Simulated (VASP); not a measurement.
ZrS₂ (1T layered): computed properties

Method: PBE GGA, VASP's PBE PAW potentials (set 64) (plane waves; VASP).

- space group = P-3m1 (164)
- cell = a = b = 3.686 Å, c = 6.341 Å, α = β = 90.00°, γ = 120.00°
- volume per atom = 24.87 Å³/atom
- band gap (over mesh and band path) = 1.10 eV
- smallest direct gap (over mesh and band path) = 1.68 eV
- band-edge character without spin-orbit coupling = indirect, Γ to L
- band gap with spin-orbit coupling = 1.05 eV
- density = 3.46 g/cm³
- optical Γ-point spectrum = 148 (×2), 243 (×2), 305, 317 cm⁻¹

```xyz
3
Lattice="1.8432 -3.1924 0.0000 1.8432 3.1924 0.0000 0.0000 0.0000 6.3408" Properties=species:S:1:pos:R:3 pbc="T T T"
Zr     1.8432     3.1924     0.0000
S      1.8432     1.0642     1.4481
S      1.8432    -1.0642     4.8927
```

Measured: gap 1.70 eV (computed value off by -0.60 eV), as given by Miłosz Rybak et al., Nanomaterials (2022), arXiv:2210.12074; a 3.662 Å (computed value off by +0.7 %), as given by Torbjörn Björkman, The Journal of Chemical Physics (2014), arXiv:1406.2436; c 5.805 Å (computed value off by +9.2 %), as given by Torbjörn Björkman, The Journal of Chemical Physics (2014), arXiv:1406.2436 [zero-point anharmonic expansion removed (computed with revB86b-DF2); no thermal correction]. The calculation is for a static lattice, while the measured a holds thermal and zero-point effects, which are part of the difference. A miss this large can also come from another phase, state or cell setting, or from a fault of the measured value.   Without a dispersion term in the relaxation, distances and binding between the weakly bound layers, chains or molecules are unreliable, and so is what depends on them.

The compound is ZrS2 in the 1T layered structure. It was relaxed first, which changed the volume by +11 %. Symmetry was kept, so distortions that lower it aren't found.
